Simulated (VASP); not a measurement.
TiPd: equation of state with PBE

The system is TiPd.

```
Pd Ti
1.0
     3.18000    0.00000    0.00000
     0.00000    3.18000    0.00000
     0.00000    0.00000    3.18000
Pd Ti
1 1
Direct
  0.00000 0.00000 0.00000
  0.50000 0.50000 0.50000
```

```json
{
  "Program": "VASP 6.6.1",
  "Task": "equation of state",
  "Functional": "PBE",
  "Potentials or basis": "VASP PAW PBE potentials, release 64 (Pd, Ti_sv)",
  "Cutoff": "520 eV",
  "k mesh": "8 × 8 × 8",
  "Occupations": "fermi-dirac, width 0.05 eV",
  "Spin": "no spin polarisation"
}
```

```json
{"Equilibrium volume": "16.03 Å³/atom", "Bulk modulus": "151 GPa", "Pressure derivative of the bulk modulus": "4.6"}
```

Energy against volume, from the lowest point:
```tsv
volume (Å³/atom)	energy (meV/atom)
15.114	27.21
15.436	10.91
15.757	2.11
16.079	0.00
16.400	3.88
16.722	13.15
17.043	27.18
```

All runs of the series together: 87 s on 1 thread of Intel(R) Xeon(R) Platinum 8488C (Sapphire Rapids) (shared host).
